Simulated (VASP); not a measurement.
# ZnPt3 (P4/mmm) in VASP: further runs

The runs below take ZnPt3 through single point, with PBEsol.

Program: VASP 6.6.1. These are calculated values, not measurements. Logs are shortened: lines on timing, memory, paths and dates and some standing lists are left out, and cuts for length are marked.

### Step 1. The cell of the first run

It takes space group P4/mmm (No. 123, tetragonal). Conventional cell: a = 3.702 Å, b = 3.702 Å, c = 3.905 Å, α = 90.00°, β = 90.00°, γ = 90.00°. Zn (site symmetry 4/mmm) has 12 Pt at 2.62 to 2.69 Å within 3.5 Å. Pt (site symmetry mmm) has 8 Pt at 2.62 to 2.69 Å and 4 Zn at 2.69 Å within 3.5 Å. Pt (site symmetry 4/mmm) has 4 Zn at 2.62 Å and 8 Pt at 2.69 Å within 3.5 Å.

### Step 2. Single point, PBEsol (13.38 Å³/atom)

The input, INCAR:

```
PREC = Accurate
ENCUT = 520
EDIFF = 1E-6
ISMEAR = 0
SIGMA = 0.15
LREAL = F
LASPH = T
NELM = 80
ALGO = Fast
ISIF = 2
LWAVE = F
LCHARG = T
GGA = PS
LELF = T
LVHAR = T
NBANDS = 29
```

The input, KPOINTS:

```
Automatic mesh
0
Gamma
  12 12 12
```

The input, POSCAR:

```
ZnPt3
1.0
    3.7018951811      0.0000000000      0.0000000000
    0.0000000000      3.7018951811      0.0000000000
    0.0000000000      0.0000000000      3.9051292266
Zn Pt
1 3
Direct
    0.0000000000      0.0000000000      0.0000000000
    0.0000000000      0.5000000000      0.5000000000
    0.5000000000      0.0000000000      0.5000000000
    0.5000000000      0.5000000000      0.0000000000
```

Potentials or basis: VASP PAW PBE potentials, release 64 (Zn, Pt).

On the command line:

```bash
cat potpaw_PBE.64/Zn/POTCAR potpaw_PBE.64/Pt/POTCAR > POTCAR
mpirun -np 1 vasp_std > vasp.out
```

OUTCAR:

```text
PREC = Accurate
   ENCUT = 520
   EDIFF = 1E-6
   ISMEAR = 0
   LREAL = F
   LASPH = T
   NELM = 80
   ISIF = 2
   GGA = PS

 ion  position               nearest neighbor table
   1  0.000  0.000  0.000-   4 2.62   4 2.62   4 2.62   4 2.62   3 2.69   2 2.69   3 2.69   2 2.69
                             3 2.69   2 2.69   3 2.69   2 2.69
   2  0.000  0.500  0.500-   3 2.62   3 2.62   3 2.62   3 2.62   4 2.69   1 2.69   1 2.69   1 2.69
                             4 2.69   4 2.69   4 2.69   1 2.69
   3  0.500  0.000  0.500-   2 2.62   2 2.62   2 2.62   2 2.62   4 2.69   1 2.69   4 2.69   4 2.69
                             1 2.69   4 2.69   1 2.69   1 2.69
   4  0.500  0.500  0.000-   1 2.62   1 2.62   1 2.62   1 2.62   3 2.69   2 2.69   3 2.69   3 2.69
                             3 2.69   2 2.69   2 2.69   2 2.69

  LATTYP: Found a simple tetragonal cell.
 ALAT       =     3.7018951811
 C/A-ratio  =     1.0549000000

  Lattice vectors:

 A1 = (   3.7018951811,   0.0000000000,   0.0000000000)
 A2 = (   0.0000000000,   3.7018951811,   0.0000000000)
 A3 = (   0.0000000000,   0.0000000000,   3.9051292266)

Analysis of symmetry for initial positions (statically):
=====================================================================
 Subroutine PRICEL returns:
 Original cell was already a primitive cell.

 Routine SETGRP: Setting up the symmetry group for a
 simple tetragonal supercell.

 Subroutine GETGRP returns: Found 16 space group operations
 (whereof 16 operations were pure point group operations)
 out of a pool of 16 trial point group operations.

The static configuration has the point symmetry D_4h.

Analysis of symmetry for dynamics (positions and initial velocities):
=====================================================================
 Subroutine PRICEL returns:
 Original cell was already a primitive cell.

 Routine SETGRP: Setting up the symmetry group for a
 simple tetragonal supercell.

 Subroutine GETGRP returns: Found 16 space group operations
 (whereof 16 operations were pure point group operations)
 out of a pool of 16 trial point group operations.

The dynamic configuration has the point symmetry D_4h.

 Subroutine INISYM returns: Found 16 space group operations
 (whereof 16 operations are pure point group operations),
 and found     1 'primitive' translations

----------------------------------------------------------------------------------------

                                     Primitive cell

  volume of cell :      53.5160

  direct lattice vectors                    reciprocal lattice vectors
     3.701895181  0.000000000  0.000000000     0.270131906  0.000000000  0.000000000
     0.000000000  3.701895181  0.000000000     0.000000000  0.270131906  0.000000000
     0.000000000  0.000000000  3.905129227     0.000000000  0.000000000  0.256073472

  length of vectors
     3.701895181  3.701895181  3.905129227     0.270131906  0.270131906  0.256073472

  position of ions in fractional coordinates (direct lattice)
     0.000000000  0.000000000  0.000000000
     0.000000000  0.500000000  0.500000000
     0.500000000  0.000000000  0.500000000
     0.500000000  0.500000000  0.000000000

  ion indices of the primitive-cell ions
   primitive index   ion index
                 1           1
                 2           2
                 3           3
                 4           4

----------------------------------------------------------------------------------------

 KPOINTS: Automatic mesh

Automatic generation of k-mesh.
 Grid dimensions read from file:
 generate k-points for:   12   12   12

 Generating k-lattice:

  Cartesian coordinates                     Fractional coordinates (reciprocal lattice)
     0.022510992  0.000000000  0.000000000     0.083333333  0.000000000  0.000000000
     0.000000000  0.022510992  0.000000000     0.000000000  0.083333333  0.000000000
     0.000000000  0.000000000  0.021339456     0.000000000  0.000000000  0.083333333

  Length of vectors
     0.022510992  0.022510992  0.021339456

  Shift w.r.t. Gamma in fractional coordinates (k-lattice)
     0.000000000  0.000000000  0.000000000

 Subroutine IBZKPT returns following result:
 ===========================================

 Found    196 irreducible k-points:

 Following reciprocal coordinates:
            Coordinates               Weight
  0.000000  0.000000  0.000000      1.000000
  0.083333  0.000000  0.000000      4.000000
  0.166667  0.000000  0.000000      4.000000
  0.250000  0.000000  0.000000      4.000000
  0.333333  0.000000  0.000000      4.000000
  0.416667  0.000000  0.000000      4.000000
[... 16 lines left out ...]
  0.333333  0.333333  0.000000      4.000000
  0.416667  0.333333  0.000000      8.000000
 [... further k-points ...]
   k-points           NKPTS =    196   k-points in BZ     NKDIM =    196   number of bands    NBANDS=     29
   number of dos      NEDOS =    301   number of ions     NIONS =      4
[... 54 lines left out ...]
   NGX = 13   NGY = 13   NGZ = 15

 number of electron      42.0000015 magnetization

 Free energy of the ion-electron system (eV)
  ---------------------------------------------------
  ext. energy  EPLUGINS =         0.00000000
  ---------------------------------------------------
  free energy    TOTEN  =       -23.37517283 eV

  energy without entropy =      -23.34089403  energy(sigma->0) =      -23.35803343

 E-fermi :  10.7172     XC(G=0): -13.8792

 val. band max:       10.7104002790   @ k =   0.5000   0.2500   0.3333
 cond. band min:      10.7205443534   @ k =   0.2500   0.1667   0.5000
 fundamental gap:      0.0101440744
 Fermi energy:        10.7171977144

 k-point     1 :       0.0000    0.0000    0.0000
  band No.  band energies     occupation
      1      -0.5331      2.00000
      2       2.4773      2.00000
      3       2.5915      2.00000
      4       2.5977      2.00000
      5       2.8811      2.00000
      6       2.9021      2.00000
[... 21 lines left out ...]
     28      20.5263      0.00000
     29      21.1071      0.00000

 k-point     2 :       0.0833    0.0000    0.0000
  band No.  band energies     occupation
      1      -0.4317      2.00000
      2       2.5504      2.00000
      3       2.6259      2.00000
      4       2.6452      2.00000
      5       2.9209      2.00000
      6       2.9290      2.00000
[... 21 lines left out ...]
     28      20.6299      0.00000
     29      21.2847      0.00000

 k-point     3 :       0.1667    0.0000    0.0000
  band No.  band energies     occupation
      1      -0.1323      2.00000
      2       2.7043      2.00000
      3       2.7525      2.00000
      4       2.8022      2.00000
      5       3.0059      2.00000
      6       3.0350      2.00000
[... 21 lines left out ...]
     28      21.0537      0.00000
     29      21.6091      0.00000

 k-point     4 :       0.2500    0.0000    0.0000
  band No.  band energies     occupation
      1       0.3495      2.00000
      2       2.8128      2.00000
      3       2.9592      2.00000
      4       3.1192      2.00000
      5       3.1212      2.00000
      6       3.1969      2.00000
[... 21 lines left out ...]
     28      21.5072      0.00000
     29      21.7648      0.00000

 k-point     5 :       0.3333    0.0000    0.0000
  band No.  band energies     occupation
      1       0.9816      2.00000
      2       2.8874      2.00000
      3       3.1490      2.00000
      4       3.2523      2.00000
      5       3.3825      2.00000
      6       3.4049      2.00000
[... 21 lines left out ...]
     28      20.8096      0.00000
     29      21.2849      0.00000
[... 510 lines left out ...]
     28      20.3685      0.00000
     29      22.7386      0.00000

 k-point    22 :       0.5000    0.2500    0.0000
  band No.  band energies     occupation
      1       2.8820      2.00000
      2       2.9780      2.00000
      3       3.4828      2.00000
      4       3.4896      2.00000
      5       3.5926      2.00000
      6       3.6031      2.00000
[... 21 lines left out ...]
     28      20.2167      0.00000
     29      23.3328      0.00000

 k-point    23 :       0.3333    0.3333    0.0000
  band No.  band energies     occupation
      1       2.1779      2.00000
      2       3.2790      2.00000
      3       3.4482      2.00000
      4       3.5070      2.00000
      5       3.5381      2.00000
      6       3.6125      2.00000
[... 21 lines left out ...]
     28      21.1275      0.00000
     29      22.1606      0.00000

 k-point    24 :       0.4167    0.3333    0.0000
  band No.  band energies     occupation
      1       2.7248      2.00000
      2       3.3542      2.00000
      3       3.5034      2.00000
      4       3.5743      2.00000
      5       3.5777      2.00000
      6       3.6632      2.00000
[... 21 lines left out ...]
     28      21.2335      0.00000
     29      21.8174      0.00000

 [... further k-points ...]

------------------------ aborting loop because EDIFF is reached ----------------------------------------

  FORCE on cell =-STRESS in cart. coord.  units (eV):
  Direction    XX          YY          ZZ          XY          YZ          ZX
  --------------------------------------------------------------------------------------
  -------------------------------------------------------------------------------------
  Total        9.7745159      9.7745159      6.7530082      0.0000000      0.0000000      0.0000000
  in kB      292.6322554    292.6322554    202.1734936      0.0000000      0.0000000      0.0000000
  external PRESSURE =     262.4793348 kB  Pullay stress =       0.0000000 kB

 VOLUME and BASIS-vectors are now :
 -----------------------------------------------------------------------------
  energy-cutoff  :      520.00
  volume of cell :       53.52
      direct lattice vectors                 reciprocal lattice vectors
     3.701895181  0.000000000  0.000000000     0.270131906  0.000000000  0.000000000
     0.000000000  3.701895181  0.000000000     0.000000000  0.270131906  0.000000000
     0.000000000  0.000000000  3.905129227     0.000000000  0.000000000  0.256073472

 POSITION                                       TOTAL-FORCE (eV/Angst)
 -----------------------------------------------------------------------------------
      0.00000      0.00000      0.00000         0.000000      0.000000      0.000000
      0.00000      1.85095      1.95256         0.000000      0.000000      0.000000
      1.85095      0.00000      1.95256         0.000000      0.000000      0.000000
      1.85095      1.85095      0.00000         0.000000      0.000000      0.000000
 -----------------------------------------------------------------------------------
    total drift:                               -0.000000      0.000000      0.000000

  FREE ENERGIE OF THE ION-ELECTRON SYSTEM (eV)
  ---------------------------------------------------
  free  energy   TOTEN  =       -23.3751728310 eV

  energy  without entropy=      -23.3408940286  energy(sigma->0) =      -23.35803343
```

It took 1.9 min on 1 thread of Intel Xeon 6975P-C (Granite Rapids), shared host; peak memory 0.36 GiB.

What came out:

```
Free energy            : -23.3752 eV
Pressure               : 26.2 GPa
Band gap on the k mesh : zero (bands 21 and 22 overlap by 1.34 eV)
```

Caveat: the cell stands under pressure; the PAW data sets were made with another functional, which shifts forces and pressure a little; spin-orbit coupling is left out, which moves the levels of the heavy elements.

### Step 3. Single point, PBEsol (15.71 Å³/atom)

This run uses another cell than the first one, of 15.71 Å³/atom.

The input, INCAR:

```
SYSTEM = ZnPt3
PREC     = Accurate       ! precision mode
ENCUT    = 520            ! plane-wave cutoff, eV
EDIFF    = 1E-6           ! SCF threshold, eV
ISMEAR   = 0              ! smearing method
SIGMA    = 0.15           ! smearing width, eV
LREAL    = .FALSE.        ! projectors in reciprocal space
LASPH    = .TRUE.         ! aspherical terms in the spheres
NELM     = 60             ! most SCF steps
ALGO     = Fast           ! electronic algorithm
ISIF     = 2              ! what is computed and relaxed
LWAVE    = .FALSE.        ! write WAVECAR
LCHARG   = .FALSE.        ! write CHGCAR
GGA      = PS             ! functional
NBANDS   = 29             ! bands
```

The input, KPOINTS:

```
Automatic mesh
0
G
  12 12 12
  0 0 0
```

The input, POSCAR:

```
ZnPt3
1.0
    4.0108749538      0.0000000000      0.0000000000
    0.0000000000      4.0108749538      0.0000000000
    0.0000000000      0.0000000000      3.9049878550
Zn Pt
1 3
Direct
    0.0000000000      0.0000000000      0.0000000000
    0.0000000000      0.5000000000      0.5000000000
    0.5000000000      0.0000000000      0.5000000000
    0.5000000000      0.5000000000      0.0000000000
```

Potentials or basis: VASP PAW PBE potentials, release 64 (Zn, Pt).

On the command line:

```bash
cat potpaw_PBE.64/Zn/POTCAR potpaw_PBE.64/Pt/POTCAR > POTCAR
mpirun -np 1 vasp_std > vasp.out
```

Run time: 2.7 min. Hardware: 1 thread of Intel Xeon 6975P-C (Granite Rapids), shared host; peak memory 0.4 GiB.

It converged, with:

```yaml
Free_energy: -23.5292 eV
Pressure: -15.3 GPa
Band_gap_on_the_k_mesh: zero (bands 21 and 22 overlap by 1.15 eV)
```

Stress tensor (GPa, compression positive):
```
-15.91   0.00   0.00
  0.00 -15.91   0.00
  0.00   0.00 -14.09
```

Levels at points of the mesh, in eV from the Fermi level:
| k point | band 17 | band 18 | band 19 | band 20 | band 21 | band 22 | band 23 | band 24 | band 25 | band 26 |
| --- | --- | --- | --- | --- | --- | --- | --- | --- | --- | --- |
| (0.00, 0.00, 0.00) | -0.53 | 0.25 | 0.52 | 0.72 | 0.72 | 1.12 | 1.12 | 1.59 | 6.29 | 7.24 |
| (0.50, 0.00, 0.00) | -2.06 | -1.75 | -1.66 | -1.57 | -0.50 | 0.73 | 4.87 | 6.49 | 6.57 | 6.87 |
| (0.50, 0.50, 0.00) | -2.19 | -2.17 | -1.49 | -1.35 | -1.28 | 0.02 | 1.66 | 1.66 | 8.03 | 9.95 |
| (0.00, 0.00, 0.50) | -2.03 | -1.84 | -1.84 | -1.52 | -0.65 | 0.52 | 4.60 | 6.74 | 6.74 | 6.84 |
| (0.50, 0.00, 0.50) | -2.11 | -2.10 | -1.38 | -1.20 | -1.17 | 0.13 | 1.89 | 1.89 | 7.69 | 9.68 |
| (0.50, 0.50, 0.50) | -1.09 | -0.95 | -0.90 | -0.90 | -0.12 | 0.22 | 0.22 | 0.33 | 3.99 | 4.57 |

Caveat: the cell stands under tension; the PAW data sets were made with another functional, which shifts forces and pressure a little; spin-orbit coupling is left out, which moves the levels of the heavy elements.

### Step 4. Single point, PBEsol (15.70 Å³/atom)

This run uses another cell than the first one, of 15.70 Å³/atom.

Changes to INCAR since step 3:

```diff
@@ -3,3 +3,3 @@
 ENCUT    = 520            ! plane-wave cutoff, eV
-EDIFF    = 1E-6           ! SCF threshold, eV
+EDIFF    = 1E-7           ! SCF threshold, eV
 ISMEAR   = 0              ! smearing method
@@ -8,3 +8,3 @@
 LASPH    = .TRUE.         ! aspherical terms in the spheres
-NELM     = 60             ! most SCF steps
+NELM     = 80             ! most SCF steps
 ALGO     = Fast           ! electronic algorithm
```

The input, KPOINTS:

```
regular mesh
0
G
  12 12 12
  0 0 0
```

The input, POSCAR:

```
ZnPt3
1.0
    3.9050705100      0.0000000000      0.0000000000
    0.0000000000      3.9050705100      0.0000000000
    0.0000000000      0.0000000000      4.1194588810
Zn Pt
1 3
Direct
    0.0000000000      0.0000000000      0.0000000000
    0.0000000000      0.5000000000      0.5000000000
    0.5000000000      0.0000000000      0.5000000000
    0.5000000000      0.5000000000      0.0000000000
```

On the command line:

```bash
cat potpaw_PBE.64/Zn/POTCAR potpaw_PBE.64/Pt/POTCAR > POTCAR
mpirun -np 1 vasp_std > vasp.out
```

Wall time 2.9 min (1 thread of Intel Xeon 6975P-C (Granite Rapids), shared host); peak memory 0.41 GiB.

Results (log left out):

- Free energy: -23.5050 eV
- Pressure: -15.1 GPa
- Band gap on the k mesh: zero (bands 21 and 22 overlap by 1.14 eV)

Stress tensor (GPa, compression positive):
```
-13.55   0.00   0.00
  0.00 -13.55   0.00
  0.00   0.00 -18.17
```

Levels at points of the mesh, in eV from the Fermi level:
| k point | band 19 | band 20 | band 21 | band 22 | band 23 | band 24 |
| --- | --- | --- | --- | --- | --- | --- |
| (0.00, 0.00, 0.00) | 0.51 | 0.51 | 0.68 | 0.96 | 1.59 | 1.59 |
| (0.50, 0.00, 0.00) | -1.75 | -1.53 | -0.68 | 0.51 | 4.53 | 6.34 |
| (0.50, 0.50, 0.00) | -1.25 | -1.05 | -1.05 | 0.26 | 2.12 | 2.12 |
| (0.00, 0.00, 0.50) | -1.56 | -1.56 | -0.32 | 0.96 | 5.18 | 6.52 |
| (0.50, 0.00, 0.50) | -1.50 | -1.33 | -1.29 | 0.01 | 1.66 | 1.67 |
| (0.50, 0.50, 0.50) | -0.94 | -0.85 | -0.11 | 0.12 | 0.32 | 0.32 |

Caveat: the cell stands under tension; the PAW data sets were made with another functional, which shifts forces and pressure a little; spin-orbit coupling is left out, which moves the levels of the heavy elements.

### Step 5. Single point, PBEsol (15.70 Å³/atom)

This run uses another cell than the first one, of 15.70 Å³/atom.

The input, INCAR:

```
PREC = Accurate
ENCUT = 520
EDIFF = 1E-7
ISMEAR = 0
SIGMA = 0.15
LREAL = F
LASPH = T
NELM = 60
ALGO = Fast
ISIF = 2
LWAVE = F
LCHARG = F
GGA = PS
NBANDS = 29
```

The input, KPOINTS:

```
Automatic mesh
0
Gamma
  12 12 12
```

The input, POSCAR:

```
ZnPt3
1.0
    4.0466582765      0.0000000000      0.0000000000
    0.0000000000      4.0466582765      0.0000000000
    0.0000000000      0.0000000000      3.8362320461
Zn Pt
1 3
Direct
    0.0000000000      0.0000000000      0.0000000000
    0.0000000000      0.5000000000      0.5000000000
    0.5000000000      0.0000000000      0.5000000000
    0.5000000000      0.5000000000      0.0000000000
```

On the command line:

```bash
cat potpaw_PBE.64/Zn/POTCAR potpaw_PBE.64/Pt/POTCAR > POTCAR
mpirun -np 1 vasp_std > vasp.out
```

It took 2.9 min on 1 thread of Intel Xeon 6975P-C (Granite Rapids), shared host; peak memory 0.4 GiB.

It converged, with:

* Free energy: -23.5109 eV
* Pressure: -15.2 GPa
* Band gap on the k mesh: zero (bands 21 and 22 overlap by 1.25 eV)

Stress tensor (GPa, compression positive):
```
-16.30   0.00   0.00
  0.00 -16.30   0.00
  0.00   0.00 -12.90
```

Levels at points of the mesh, in eV from the Fermi level:
| k point | band 19 | band 20 | band 21 | band 22 | band 23 | band 24 |
| --- | --- | --- | --- | --- | --- | --- |
| (0.00, 0.00, 0.00) | 0.40 | 0.79 | 0.79 | 0.97 | 0.97 | 1.92 |
| (0.50, 0.00, 0.00) | -1.59 | -1.57 | -0.47 | 0.79 | 4.91 | 6.25 |
| (0.50, 0.50, 0.00) | -1.55 | -1.45 | -1.34 | -0.07 | 1.51 | 1.51 |
| (0.00, 0.00, 0.50) | -1.91 | -1.47 | -0.75 | 0.40 | 4.42 | 6.70 |
| (0.50, 0.00, 0.50) | -1.34 | -1.14 | -1.13 | 0.17 | 1.96 | 1.97 |
| (0.50, 0.50, 0.50) | -0.88 | -0.88 | -0.11 | 0.18 | 0.18 | 0.42 |

Caveat: the cell stands under tension; the PAW data sets were made with another functional, which shifts forces and pressure a little; spin-orbit coupling is left out, which moves the levels of the heavy elements.

### Step 6. Summary

```csv
cell,further INCAR settings,gap on the mesh (eV),pressure (GPa)
"a = 3.702, b = 3.702, c = 3.905 Å, 4 atoms",ALGO = Fast; EDIFF = 1e-06; NBANDS = 29,none,26.2
"a = 4.011, b = 4.011, c = 3.905 Å, 4 atoms",ALGO = Fast; EDIFF = 1e-06; NBANDS = 29,none,-15.3
"a = 3.905, b = 3.905, c = 4.119 Å, 4 atoms",ALGO = Fast; EDIFF = 1e-07; NBANDS = 29,none,-15.1
"a = 4.047, b = 4.047, c = 3.836 Å, 4 atoms",ALGO = Fast; EDIFF = 1e-07; NBANDS = 29,none,-15.2
```

Alike in all rows: task single point; level PBEsol; potentials or basis VASP PAW PBE potentials, release 64 (Zn, Pt); no spin polarisation; k mesh 12 × 12 × 12; cutoff (eV) 520; smearing gaussian 0.15 eV.

Caveats: the PAW data sets were made with another functional, which shifts forces and pressure a little; spin-orbit coupling is left out, which moves the levels of the heavy elements; the cell stands under tension (at least some runs); the cell stands under pressure (at least some runs).

Total energies depend on the potentials used, so only differences within one code and one set of settings carry meaning.
